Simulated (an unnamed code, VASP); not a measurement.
# Cross-check of Al2O3 (Corundum) between VASP and the unnamed code, part 3 of 3

Wanted: the spread between two codes on one cell, functional and k mesh. The cell is taken from a series of runs on this material, whose earlier steps may have relaxed, scaled, displaced or heated it; both programs get it as it stands.

VASP 6.6.1 and the unnamed code.

So far: The starting structure; the unnamed code: zone-centre phonons, PBE with D3(BJ); VASP: zone-centre phonons, PBE with D3(BJ).

### Step 4. Differences

Known differences besides the potentials themselves: fixed occupations in the unnamed code, narrow Gaussian smearing in VASP; VASP's run holds the zone centre alone; the cutoff is 420 eV in the unnamed code and 600 eV in VASP; the unnamed code takes the dispersion share of the force constants at frozen C6 weights, VASP differentiates the full forces; VASP uses finite displacements, the unnamed code perturbation theory. Total energies have different zeros and are not compared.

Compared:

```
                    quantity  unnamed  VASP  difference
       optical mode 1 (cm⁻¹)   296.0  297.6     -0.52 %
  optical mode 2 to 3 (cm⁻¹)   364.7  365.7     -0.27 %
  optical mode 4 to 5 (cm⁻¹)   375.0  375.5     -0.13 %
       optical mode 6 (cm⁻¹)   382.3  383.4     -0.30 %
       optical mode 7 (cm⁻¹)   404.6  406.0     -0.33 %
  optical mode 8 to 9 (cm⁻¹)   419.4  420.9     -0.34 %
optical mode 10 to 11 (cm⁻¹)   425.8  427.2     -0.32 %
optical mode 12 to 13 (cm⁻¹)   433.7  434.9     -0.28 %
      optical mode 14 (cm⁻¹)   521.0  522.4     -0.27 %
optical mode 15 to 16 (cm⁻¹)   558.4  560.2     -0.31 %
optical mode 17 to 18 (cm⁻¹)   564.0  563.9     +0.02 %
      optical mode 19 (cm⁻¹)   571.8  573.7     -0.34 %
      optical mode 20 (cm⁻¹)   589.8  589.4     +0.06 %
optical mode 21 to 22 (cm⁻¹)   618.8  620.8     -0.32 %
      optical mode 23 (cm⁻¹)   627.3  628.9     -0.26 %
      optical mode 24 (cm⁻¹)   677.8  678.2     -0.06 %
optical mode 25 to 26 (cm⁻¹)   735.3  737.7     -0.32 %
      optical mode 27 (cm⁻¹)   737.2  738.3     -0.15 %
```

Modes are paired by rising frequency, not by their patterns, so a pair may set unlike modes beside each other; they are those without the splitting of longitudinal modes.

### Step 5. Summary of results

```yaml
r_m_s_difference_of_the_optical_zone_centre_modes_each_program_s_sorted_by_frequency_zone_centre_phonons_pbe_with_d3_bj: 1.4 cm⁻¹
difference_in_optical_mode_1_zone_centre_phonons_pbe_with_d3_bj: -0.5 %
```

**Reading.** The r.m.s. difference of the optical zone-centre modes, each program's sorted by frequency is 1.4 cm⁻¹ (zone-centre phonons, PBE with D3(BJ)). Among the rows given in per cent, the largest difference of the zone-centre phonons, PBE with D3(BJ) pair is in optical mode 1, -0.5 %. How closely two codes agree says nothing of how well the functional describes the real material.

Wall times of the underlying runs (PBE+D3(BJ), Al2O3, 10 atoms, k-mesh 6×6×6), on shared hosts:

| program | run | cutoff | q-mesh | hardware | wall time |
| --- | --- | --- | --- | --- | --- |
| VASP | finite displacements | 600 eV | – | 2 MPI ranks of Intel Xeon 6975P-C (Granite Rapids) | not given |
| unnamed code | DFPT phonons | 420 eV | 2×2×2 | 4 threads of Intel Xeon at 2.50GHz (Skylake/Cascade Lake) | 5.7 min |

[Lines on the potential files, build, host, timing and source positions are cut from VASP's logs without a mark.]

[Logs are printed without paths, hosts, clocks, repeated set-up lines and the standing remarks that a program may print on its own settings, such as how far it seeks lower states.]

[Hosts, paths, dates, database ids (printed as entryN), source tags and the programs' standing remarks are cut or masked in the printed files.]

[VASP runs that did not converge can be left out without a line of their own.]
